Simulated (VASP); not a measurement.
# K2TeBr6 (Fm-3m) in VASP: further runs, part 2 of 2

VASP 6.6.1.

### 3 Single point, r2SCAN

This run uses another cell than the first one, of 32.55 Å³/atom.

Input file POSCAR:

```
K2TeBr6
1.0
    0.0000000000      5.2713204800      5.2713204800
    5.2713204800      0.0000000000      5.2713204800
    5.2713204800      5.2713204800      0.0000000000
K Te Br
2 1 6
Direct
    0.2500000000      0.2500000000      0.2500000000
    0.7500000000      0.7500000000      0.7500000000
    0.0000000000      0.0000000000      0.0000000000
    0.7446785113      0.2553214887      0.2553214887
    0.2553214887      0.7446785113      0.2553214887
    0.2553214887      0.7446785113      0.7446785113
    0.7446785113      0.2553214887      0.7446785113
    0.2553214887      0.2553214887      0.7446785113
    0.7446785113      0.7446785113      0.2553214887
```

Input file INCAR.step1:

```
SYSTEM = K2TeBr6
PREC = Accurate
ENCUT = 520
ISMEAR = -1
SIGMA = 0.02
LREAL = .False.
LASPH = .True.
NELM = 60
NBANDS = 43
GGA = PE
ALGO = Normal
EDIFF = 1E-4
LWAVE = .True.
LCHARG = .False.
```

Input file INCAR.step2:

```
SYSTEM = K2TeBr6
PREC = Accurate
ENCUT = 520
EDIFF = 1E-7
ISMEAR = -1
SIGMA = 0.02
LREAL = .False.
LASPH = .True.
NELM = 60
ALGO = Normal
ISIF = 2
LWAVE = .False.
LCHARG = .False.
METAGGA = R2SCAN
LMIXTAU = .True.
NBANDS = 43
ISTART = 1
```

Input file KPOINTS:

```
regular mesh
0
Gamma
  6 6 6
  0 0 0
```

Potentials or basis: VASP PAW PBE potentials, release 64 (K_sv, Te, Br).

Launch:

```bash
> cat potpaw_PBE.64/K_sv/POTCAR potpaw_PBE.64/Te/POTCAR potpaw_PBE.64/Br/POTCAR > POTCAR
> cp INCAR.step1 INCAR
> mpirun -np 1 vasp_std > vasp.out
> cp INCAR.step2 INCAR
> mpirun -np 1 vasp_std > vasp.out
```

OUTCAR:

```text
SYSTEM = K2TeBr6
   PREC = Accurate
   ENCUT = 520
   EDIFF = 1E-7
   ISMEAR = -1
   LREAL = .False.
   LASPH = .True.
   NELM = 60
   ISIF = 2
   METAGGA = R2SCAN
   ISTART = 1

 ion  position               nearest neighbor table
   1  0.250  0.250  0.250-
   2  0.750  0.750  0.750-
   3  0.000  0.000  0.000-   4 2.69   5 2.69   6 2.69   7 2.69   8 2.69   9 2.69
   4  0.745  0.255  0.255-   3 2.69
   5  0.255  0.745  0.255-   3 2.69
   6  0.255  0.745  0.745-   3 2.69
   7  0.745  0.255  0.745-   3 2.69
   8  0.255  0.255  0.745-   3 2.69
   9  0.745  0.745  0.255-   3 2.69

  LATTYP: Found a face centered cubic cell.
 ALAT       =    10.5426409600

  Lattice vectors:

 A1 = (   0.0000000000,   5.2713204800,   5.2713204800)
 A2 = (   5.2713204800,   0.0000000000,   5.2713204800)
 A3 = (   5.2713204800,   5.2713204800,   0.0000000000)

Analysis of symmetry for initial positions (statically):
=====================================================================
 Subroutine PRICEL returns:
[... 182 lines left out ...]
 k-point     1 :       0.0000    0.0000    0.0000
  band No.  band energies     occupation
      1     -29.9946      2.00000
      2     -29.9939      2.00000
      3     -15.1617      2.00000
      4     -13.9935      2.00000
      5     -13.9935      2.00000
      6     -13.9935      2.00000
[... 725 lines left out ...]
     42       8.2183      0.00000
     43       8.3346      0.00000

------------------------ aborting loop because EDIFF is reached ----------------------------------------

  FORCE on cell =-STRESS in cart. coord.  units (eV):
  Direction    XX          YY          ZZ          XY          YZ          ZX
  --------------------------------------------------------------------------------------
  -------------------------------------------------------------------------------------
  Total        1.9267280      1.9267280      1.9267280      0.0000000      0.0000000      0.0000000
  in kB       10.5376250     10.5376250     10.5376250      0.0000000      0.0000000      0.0000000
  external PRESSURE =      10.5376250 kB  Pullay stress =       0.0000000 kB

 VOLUME and BASIS-vectors are now :
 -----------------------------------------------------------------------------
  energy-cutoff  :      520.00
  volume of cell :      292.95
      direct lattice vectors                 reciprocal lattice vectors
     0.000000000  5.271320480  5.271320480    -0.094852893  0.094852893  0.094852893
     5.271320480  0.000000000  5.271320480     0.094852893 -0.094852893  0.094852893
     5.271320480  5.271320480  0.000000000     0.094852893  0.094852893 -0.094852893

 POSITION                                       TOTAL-FORCE (eV/Angst)
 -----------------------------------------------------------------------------------
      2.63566      2.63566      2.63566        -0.000000      0.000000      0.000000
      7.90698      7.90698      7.90698         0.000000      0.000000      0.000000
      0.00000      0.00000      0.00000         0.000000      0.000000      0.000000
      2.69176      5.27132      5.27132        -0.010909      0.000000      0.000000
      5.27132      2.69176      5.27132         0.000000     -0.010909      0.000000
      7.85088      5.27132      5.27132         0.010909      0.000000      0.000000
      5.27132      7.85088      5.27132         0.000000      0.010909      0.000000
      5.27132      5.27132      2.69176         0.000000      0.000000     -0.010909
      5.27132      5.27132      7.85088         0.000000      0.000000      0.010909
 -----------------------------------------------------------------------------------
    total drift:                                0.000000      0.000000      0.000000

  FREE ENERGIE OF THE ION-ELECTRON SYSTEM (eV)
  ---------------------------------------------------
  free  energy   TOTEN  =      -127.2073689644 eV

  energy  without entropy=     -127.2073689644  energy(sigma->0) =     -127.20736896
```

OUTCAR.step1:

```text
SYSTEM = K2TeBr6
   PREC = Accurate
   ENCUT = 520
   ISMEAR = -1
   LREAL = .False.
   LASPH = .True.
[... 972 lines left out ...]
      5.27132      7.85088      5.27132         0.000000     -0.098999      0.000000
      5.27132      5.27132      2.69176         0.000000     -0.000000      0.098999
      5.27132      5.27132      7.85088         0.000000     -0.000000     -0.098999
 -----------------------------------------------------------------------------------
    total drift:                                0.000000      0.000000      0.000000

  FREE ENERGIE OF THE ION-ELECTRON SYSTEM (eV)
  ---------------------------------------------------
  free  energy   TOTEN  =       -24.1014404724 eV

  energy  without entropy=      -24.1014404724  energy(sigma->0) =      -24.10144047
```

OSZICAR.step1:

```text
N       E                     dE             d eps       ncg     rms          rms(c)
DAV:   1     0.471162237224E+03    0.47116E+03   -0.27847E+04  1376   0.130E+03
DAV:   2     0.173834166798E+02   -0.45378E+03   -0.44206E+03  1827   0.285E+02
DAV:   3    -0.246727458526E+02   -0.42056E+02   -0.41853E+02  1928   0.837E+01
DAV:   4    -0.255166362261E+02   -0.84389E+00   -0.84102E+00  1816   0.130E+01
DAV:   5    -0.255710505593E+02   -0.54414E-01   -0.54405E-01  2069   0.205E+00    0.201E+01
DAV:   6    -0.241302088672E+02    0.14408E+01   -0.21187E+00  1470   0.542E+00    0.116E+01
DAV:   7    -0.241031444157E+02    0.27064E-01   -0.10629E+00  1656   0.294E+00    0.128E+01
DAV:   8    -0.241083703295E+02   -0.52259E-02   -0.48157E-02  1778   0.745E-01    0.122E+01
DAV:   9    -0.241002480952E+02    0.81222E-02   -0.24468E-02  1578   0.663E-01    0.473E+00
DAV:  10    -0.241025411862E+02   -0.22931E-02   -0.11629E-02  1674   0.402E-01    0.156E+00
DAV:  11    -0.241019045013E+02    0.63668E-03   -0.88296E-04  1704   0.117E-01    0.897E-01
DAV:  12    -0.241014600374E+02    0.44446E-03   -0.13442E-03  1666   0.133E-01    0.286E-01
DAV:  13    -0.241014404724E+02    0.19565E-04   -0.29619E-04  1437   0.692E-02
   1 F= -.24101440E+02 E0= -.24101440E+02  d E =-.923311E-13
```

Wall time 15 min (1 thread of Intel Xeon Platinum 8259CL at 2.50GHz (Skylake/Cascade Lake), shared host); peak memory 0.58 GiB.

What came out:

```
Free energy            : -127.2074 eV
Pressure               : 1.1 GPa
Largest force          : 0.011 eV/Å
Band gap on the k mesh : 1.95 eV (least direct gap 2.31 eV)
```

Forces in eV/Å, atoms in the order of the input:
```
K    0.000  0.000  0.000
K    0.000  0.000  0.000
Te   0.000  0.000  0.000
Br  -0.011  0.000  0.000
Br   0.000 -0.011  0.000
Br   0.011  0.000  0.000
Br   0.000  0.011  0.000
Br   0.000  0.000 -0.011
Br   0.000  0.000  0.011
```

Levels at points of the mesh, in eV from the valence-band top:
| k point | band 31 | band 32 | band 33 | band 34 | band 35 | band 36 |
| --- | --- | --- | --- | --- | --- | --- |
| (0.00, 0.00, 0.00) | -0.57 | -0.57 | -0.57 | 2.60 | 2.60 | 2.60 |
| (0.50, 0.00, 0.00) | -0.99 | -0.99 | -0.36 | 1.95 | 3.45 | 3.45 |
| (0.50, 0.50, 0.00) | -1.35 | -0.59 | 0.00 | 2.99 | 2.99 | 3.24 |

Caveat: the PAW data sets were made with another functional, which shifts forces and pressure a little; spin-orbit coupling is left out, which moves the levels of the heavy elements.

### 4 Single point, r2SCAN

This run uses another cell than the first one, of 33.24 Å³/atom.

Input file POSCAR:

```
K2TeBr6
1.0
    0.0000000000      5.3084436800      5.3084436800
    5.3084436800      0.0000000000      5.3084436800
    5.3084436800      5.3084436800      0.0000000000
K Te Br
2 1 6
Direct
    0.2500000000      0.2500000000      0.2500000000
    0.7500000000      0.7500000000      0.7500000000
    0.0000000000      0.0000000000      0.0000000000
    0.7458213772      0.2541786228      0.2541786228
    0.2541786228      0.7458213772      0.2541786228
    0.2541786228      0.7458213772      0.7458213772
    0.7458213772      0.2541786228      0.7458213772
    0.2541786228      0.2541786228      0.7458213772
    0.7458213772      0.7458213772      0.2541786228
```

Input file INCAR.step1:

```
ALGO = Normal
EDIFF = 1E-4
ENCUT = 520
GGA = PE
ISMEAR = -1
LASPH = True
LCHARG = False
LREAL = False
LWAVE = True
NBANDS = 43
NELM = 60
PREC = Accurate
SIGMA = 0.02
```

Input file INCAR.step2:

```
ALGO = Normal
EDIFF = 1E-6
ENCUT = 520
ISIF = 2
ISMEAR = -1
ISTART = 1
LASPH = True
LCHARG = False
LMIXTAU = True
LREAL = False
LWAVE = False
METAGGA = R2SCAN
NBANDS = 43
NELM = 60
PREC = Accurate
SIGMA = 0.02
```

Input file KPOINTS:

```
k-points
0
Gamma
  6 6 6
```

Launch:

```bash
> cat potpaw_PBE.64/K_sv/POTCAR potpaw_PBE.64/Te/POTCAR potpaw_PBE.64/Br/POTCAR > POTCAR
> cp INCAR.step1 INCAR
> mpirun -np 1 vasp_std > vasp.out
> cp INCAR.step2 INCAR
> mpirun -np 1 vasp_std > vasp.out
```

Run time: 15 min. Hardware: 1 thread of Intel Xeon Platinum 8259CL at 2.50GHz (Skylake/Cascade Lake), shared host; peak memory 0.58 GiB.

Results (log left out):

```yaml
Free_energy: -127.2417 eV
Pressure: 0.6 GPa
Largest_force: 0.018 eV/Å
Band_gap_on_the_k_mesh: 2.00 eV (least direct gap 2.33 eV)
```

Forces in eV/Å, atoms in the order of the input:
```
K    0.000  0.000  0.000
K    0.000  0.000  0.000
Te   0.000  0.000  0.000
Br  -0.018  0.000  0.000
Br   0.000 -0.018  0.000
Br   0.018  0.000  0.000
Br   0.000  0.018  0.000
Br   0.000  0.000 -0.018
Br   0.000  0.000  0.018
```

Levels at points of the mesh, in eV from the valence-band top:
```csv
k point,band 31,band 32,band 33,band 34,band 35,band 36
"(0.00, 0.00, 0.00)",-0.55,-0.55,-0.55,2.62,2.62,2.62
"(0.50, 0.00, 0.00)",-0.95,-0.95,-0.33,2.00,3.43,3.43
"(0.50, 0.50, 0.00)",-1.31,-0.57,0.00,2.99,2.99,3.24
```

Caveat: the PAW data sets were made with another functional, which shifts forces and pressure a little; spin-orbit coupling is left out, which moves the levels of the heavy elements. A k mesh can miss the band edges.

### 5 Summary

| cell | k mesh | gap on the mesh (eV) | pressure (GPa) | largest force (eV/Å) |
| --- | --- | --- | --- | --- |
| a = 7.610 Å, angles 60.0°, 9 atoms, atomic positions A | 4 × 4 × 4 | 2.09 | 0.0 | 0.01 |
| a = 7.455 Å, angles 60.0°, 9 atoms, atomic positions B | 6 × 6 × 6 | 1.95 | 1.1 | 0.01 |
| a = 7.507 Å, angles 60.0°, 9 atoms, atomic positions C | 6 × 6 × 6 | 2.00 | 0.6 | 0.02 |

Alike in all rows: task single point; level r2SCAN; potentials or basis VASP PAW PBE potentials, release 64 (K_sv, Te, Br); no spin polarisation; cutoff (eV) 520; smearing fermi-dirac 0.02 eV.

Caveats: the PAW data sets were made with another functional, which shifts forces and pressure a little; spin-orbit coupling is left out, which moves the levels of the heavy elements.

Total energies depend on the potentials used, so only differences within one code and one set of settings carry meaning.
